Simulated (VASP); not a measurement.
# Mn2P (P-62m) in VASP: single point with r2SCAN

Aim: the single point of Mn2P with r2SCAN.

Everything below comes from runs of VASP 6.6.1. Logs are shortened: lines on timing, memory, paths and dates and some standing lists are left out, and cuts for length are marked.

## (1) The cell of the first run

Symmetry: P-62m, No. 189, hexagonal system. Conventional cell: a = 6.074 Å, b = 6.074 Å, c = 3.454 Å, α = 90.00°, β = 90.00°, γ = 120.00°. Mn (site symmetry m2m) has 5 P at 2.46 to 2.53 Å and 10 Mn at 2.69 to 3.19 Å within 3.3 Å. Mn (site symmetry m2m) has 4 P at 2.30 to 2.32 Å and 8 Mn at 2.68 to 2.76 Å within 3.0 Å. Within 3.1 Å of P (site symmetry -62m) lie 9 Mn at 2.32 to 2.46 Å. P (site symmetry -6) has 9 Mn at 2.30 to 2.53 Å within 3.0 Å.

## (2) Single point, r2SCAN

POSCAR

```
Mn2P
1.0
    6.0740000000      0.0000000000      0.0000000000
   -3.0370000000      5.2602383000      0.0000000000
    0.0000000000      0.0000000000      3.4540000000
Mn P
6 3
Direct
    0.5943000000      0.0000000000      0.5000000000
    0.4057000000      0.4057000000      0.5000000000
    0.0000000000      0.5943000000      0.5000000000
    0.2546000000      0.0000000000      0.0000000000
    0.7454000000      0.7454000000      0.0000000000
    0.0000000000      0.2546000000      0.0000000000
    0.0000000000      0.0000000000      0.5000000000
    0.3333333300      0.6666666700      0.0000000000
    0.6666666700      0.3333333300      0.0000000000
```

INCAR.step1

```
PREC     = Accurate       # precision mode
ENCUT    = 520            # plane-wave cutoff, eV
ISMEAR   = -1             # smearing method
SIGMA    = 0.05           # smearing width, eV
LREAL    = False          # projectors in reciprocal space
LASPH    = True           # aspherical terms in the spheres
NELM     = 100            # most SCF steps
NBANDS   = 56             # bands
GGA      = PE             # functional
ALGO     = Normal         # electronic algorithm
EDIFF    = 1E-4           # SCF threshold, eV
LWAVE    = True           # write WAVECAR
LCHARG   = False          # write CHGCAR
```

INCAR.step2

```
PREC     = Accurate       # precision mode
ENCUT    = 520            # plane-wave cutoff, eV
EDIFF    = 1E-7           # SCF threshold, eV
ISMEAR   = -1             # smearing method
SIGMA    = 0.05           # smearing width, eV
LREAL    = False          # projectors in reciprocal space
LASPH    = True           # aspherical terms in the spheres
NELM     = 100            # most SCF steps
ALGO     = Normal         # electronic algorithm
ISIF     = 2              # what is computed and relaxed
LWAVE    = False          # write WAVECAR
LCHARG   = False          # write CHGCAR
METAGGA  = R2SCAN         # meta-GGA
LMIXTAU  = True         
NBANDS   = 56             # bands
ISTART   = 1
```

KPOINTS

```
Automatic mesh
0
Gamma
  6 6 9
```

Potentials or basis: VASP PAW PBE potentials, release 64 (Mn_pv, P).

Launch:

```sh
> cat potpaw_PBE.64/Mn_pv/POTCAR potpaw_PBE.64/P/POTCAR > POTCAR
> cp INCAR.step1 INCAR
> mpirun -np 1 vasp_std > vasp.out
> cp INCAR.step2 INCAR
> mpirun -np 1 vasp_std > vasp.out
```

OUTCAR:

```text
PREC = Accurate
   ENCUT = 520
   EDIFF = 1E-7
   ISMEAR = -1
   LREAL = False
   LASPH = True
   NELM = 100
   ISIF = 2
   METAGGA = R2SCAN
   ISTART = 1

 ion  position               nearest neighbor table
   1  0.594  0.000  0.500-   7 2.46   9 2.53   9 2.53   8 2.53   8 2.53   4 2.69   4 2.69   5 2.76
                             6 2.76   5 2.76   6 2.76
   2  0.406  0.406  0.500-   7 2.46   8 2.53   8 2.53   9 2.53   9 2.53   5 2.69   5 2.69   4 2.76
                             4 2.76   6 2.76   6 2.76
   3  0.000  0.594  0.500-   7 2.46   8 2.53   8 2.53   9 2.53   9 2.53   6 2.69   6 2.69   4 2.76
                             4 2.76   5 2.76   5 2.76
   4  0.255  0.000  0.000-   8 2.30   9 2.30   7 2.32   7 2.32   6 2.68   5 2.68   1 2.69   1 2.69
                             2 2.76   3 2.76   3 2.76   2 2.76
   5  0.745  0.745  0.000-   9 2.30   8 2.30   7 2.32   7 2.32   6 2.68   4 2.68   2 2.69   2 2.69
                             1 2.76   1 2.76   3 2.76   3 2.76
   6  0.000  0.255  0.000-   9 2.30   8 2.30   7 2.32   7 2.32   5 2.68   4 2.68   3 2.69   3 2.69
                             1 2.76   1 2.76   2 2.76   2 2.76
   7  0.000  0.000  0.500-   5 2.32   6 2.32   5 2.32   6 2.32   4 2.32   4 2.32   2 2.46   3 2.46
                             1 2.46
   8  0.333  0.667  0.000-   4 2.30   6 2.30   5 2.30   3 2.53   3 2.53   1 2.53   1 2.53   2 2.53
                             2 2.53
   9  0.667  0.333  0.000-   6 2.30   4 2.30   5 2.30   1 2.53   1 2.53   3 2.53   3 2.53   2 2.53
                             2 2.53

  LATTYP: Found a hexagonal cell.
 ALAT       =     6.0740000000
 C/A-ratio  =     0.5686532763

  Lattice vectors:

 A1 = (   6.0740000000,   0.0000000000,   0.0000000000)
 A2 = (  -3.0370000000,   5.2602383000,   0.0000000000)
 A3 = (   0.0000000000,   0.0000000000,   3.4540000000)

Analysis of symmetry for initial positions (statically):
=====================================================================
 Subroutine PRICEL returns:
 Original cell was already a primitive cell.

 Routine SETGRP: Setting up the symmetry group for a
 hexagonal supercell.

 Subroutine GETGRP returns: Found 12 space group operations
 (whereof 12 operations were pure point group operations)
 out of a pool of 24 trial point group operations.

The static configuration has the point symmetry D_3h.

Analysis of symmetry for dynamics (positions and initial velocities):
=====================================================================
 Subroutine PRICEL returns:
 Original cell was already a primitive cell.

[... 124 lines left out ...]
   NSW    =      0    number of steps for IOM
   IBRION =     -1    ionic relax: 0-MD 1-quasi-New 2-CG
   NFREE  =      0    steps in history (QN), initial steepest desc. (CG)
   ISIF   =      2    stress and relaxation
   ISYM   =      2    0-nonsym 1-usesym 2-fastsym
   POTIM  = 0.5000    time-step for ionic-motion
   TEBEG  =    0.0;   TEEND  =   0.0 temperature during run
   PSTRESS=    0.0 pullay stress
   NELECT =      93.0000    total number of electrons
   NUPDOWN=      -1.0000    fix difference up-down
   EMIN   =  10.00;   EMAX   =-10.00  energy-range for DOS
   EFERMI =   0.00;   METHOD = LEGACY
   ISMEAR =    -1;   SIGMA  =   0.05  broadening in eV -4-tet -1-fermi 0-gaus
   EFERMI_NEDOS =   21; number of points for ismear=-14 and -15
   IALGO  =     38    algorithm
   IMIX   =      4    mixing-type and parameters
     AMIX     =   0.40;   BMIX     =  1.00
     AMIX_MAG =   1.60;   BMIX_MAG =  1.00
  volume/ion in A,a.u.               =      12.26        82.75
  Fermi-wavevector in a.u.,A,eV,Ry     =   1.546328  2.922136 32.533305  2.391130
  Thomas-Fermi vector in A             =   2.651580
   LORBIT       =      0    0 simple, 1 ext, 2 COOP (PROOUT), +10 PAW based schemes
   METAGGA = R2SCAN    functional components
   LHFCALC =     F    Hartree Fock is set to
   AEXX    =    0.0000 exact exchange contribution
   IVDW    =     0    specifies the selected vdW correction
   LEPSILON=     F    determine dielectric tensor
   LRPA    =     F    only Hartree local field effects (RPA)
 non-spin polarized calculation
  energy-cutoff  :      520.00
  volume of cell :      110.36
 maximum number of plane-waves:      3021
 NGX is ok and might be reduce to    48
   NGX = 23   NGY = 23   NGZ = 13

 number of electron      93.0000006 magnetization

 Free energy of the ion-electron system (eV)
  ---------------------------------------------------
  ext. energy  EPLUGINS =         0.00000000
  ---------------------------------------------------
  free energy    TOTEN  =      -115.13531839 eV

  energy without entropy =     -114.99017014  energy(sigma->0) =     -115.06274427

 E-fermi :   9.7709     XC(G=0): -13.8638

 val. band max:        9.7597145845   @ k =   0.3333  -0.0000   0.0000
 cond. band min:       9.7762236306   @ k =   0.3333   0.1667   0.4444
 fundamental gap:      0.0165090461
 Fermi energy:         9.7709142643

 k-point     1 :       0.0000    0.0000    0.0000
  band No.  band energies     occupation
      1     -40.1114      2.00000
      2     -40.0726      2.00000
      3     -40.0726      2.00000
      4     -39.9986      2.00000
      5     -39.9483      2.00000
      6     -39.9143      2.00000
[... 1405 lines left out ...]
     55      11.7459      0.00000
     56      11.9608      0.00000

 [... further k-points ...]
[... 5 lines left out ...]
  --------------------------------------------------------------------------------------
  -------------------------------------------------------------------------------------
  Total      -22.4058326    -22.4058325    -10.0274248     -0.0000000     -0.0000000      0.0000000
  in kB     -325.2888139   -325.2888135   -145.5785721     -0.0000000     -0.0000000      0.0000000
  external PRESSURE =    -265.3853998 kB  Pullay stress =       0.0000000 kB

 VOLUME and BASIS-vectors are now :
 -----------------------------------------------------------------------------
  energy-cutoff  :      520.00
  volume of cell :      110.36
      direct lattice vectors                 reciprocal lattice vectors
     6.074000000  0.000000000  0.000000000     0.164636154  0.095052728  0.000000000
    -3.037000000  5.260238300  0.000000000     0.000000000  0.190105456  0.000000000
     0.000000000  0.000000000  3.454000000     0.000000000  0.000000000  0.289519398

 POSITION                                       TOTAL-FORCE (eV/Angst)
 -----------------------------------------------------------------------------------
      3.60978      0.00000      1.72700         0.238617      0.000000     -0.000000
      1.23211      2.13408      1.72700        -0.119309     -0.206649      0.000000
     -1.80489      3.12616      1.72700        -0.119309      0.206649     -0.000000
      1.54644      0.00000      0.00000         0.314255      0.000000     -0.000000
      2.26378      3.92098      0.00000        -0.157127     -0.272153     -0.000000
     -0.77322      1.33926      0.00000        -0.157127      0.272153     -0.000000
      0.00000      0.00000      1.72700         0.000000      0.000000     -0.000000
     -0.00000      3.50683      0.00000         0.000000      0.000000     -0.000000
      3.03700      1.75341      0.00000         0.000000      0.000000     -0.000000
 -----------------------------------------------------------------------------------
    total drift:                                0.000113      0.000195      0.000002

  FREE ENERGIE OF THE ION-ELECTRON SYSTEM (eV)
  ---------------------------------------------------
  free  energy   TOTEN  =      -115.1353183901 eV

  energy  without entropy=     -114.9901701433  energy(sigma->0) =     -115.06274427
```

OUTCAR.step1:

```text
PREC = Accurate
   ENCUT = 520
   ISMEAR = -1
   LREAL = False
   LASPH = True
   NELM = 100
[... 1673 lines left out ...]
      0.00000      0.00000      1.72700        -0.000000     -0.000000      0.000000
     -0.00000      3.50683      0.00000        -0.000000     -0.000000      0.000000
      3.03700      1.75341      0.00000        -0.000000     -0.000000      0.000000
 -----------------------------------------------------------------------------------
    total drift:                                0.000003      0.000006      0.000002

  FREE ENERGIE OF THE ION-ELECTRON SYSTEM (eV)
  ---------------------------------------------------
  free  energy   TOTEN  =       -72.6963184095 eV

  energy  without entropy=      -72.5463453307  energy(sigma->0) =      -72.62133187
```

Run time: 23 min. Hardware: 1 thread of Intel Xeon Platinum 8488C (Sapphire Rapids), shared host; peak memory 0.35 GiB.

What came out:

| Property | Result |
| --- | --- |
| Free energy | -115.1353 eV |
| Pressure | -26.5 GPa |
| Largest force | 0.314 eV/Å |
| Band gap on the k mesh | zero (an odd number of electrons rules out a gap without spin polarisation) |

Forces in eV/Å, atoms in the order of the input:
```
Mn   0.239  0.000  0.000
Mn  -0.119 -0.207  0.000
Mn  -0.119  0.207  0.000
Mn   0.314  0.000  0.000
Mn  -0.157 -0.272  0.000
Mn  -0.157  0.272  0.000
P    0.000  0.000  0.000
P    0.000  0.000  0.000
P    0.000  0.000  0.000
```

Caveat: the cell stands under tension; the PAW data sets were made with another functional, which shifts forces and pressure a little; the run has no spin polarisation. Spin polarisation is off, so any magnetic state and its effect on volume and gap are missing.
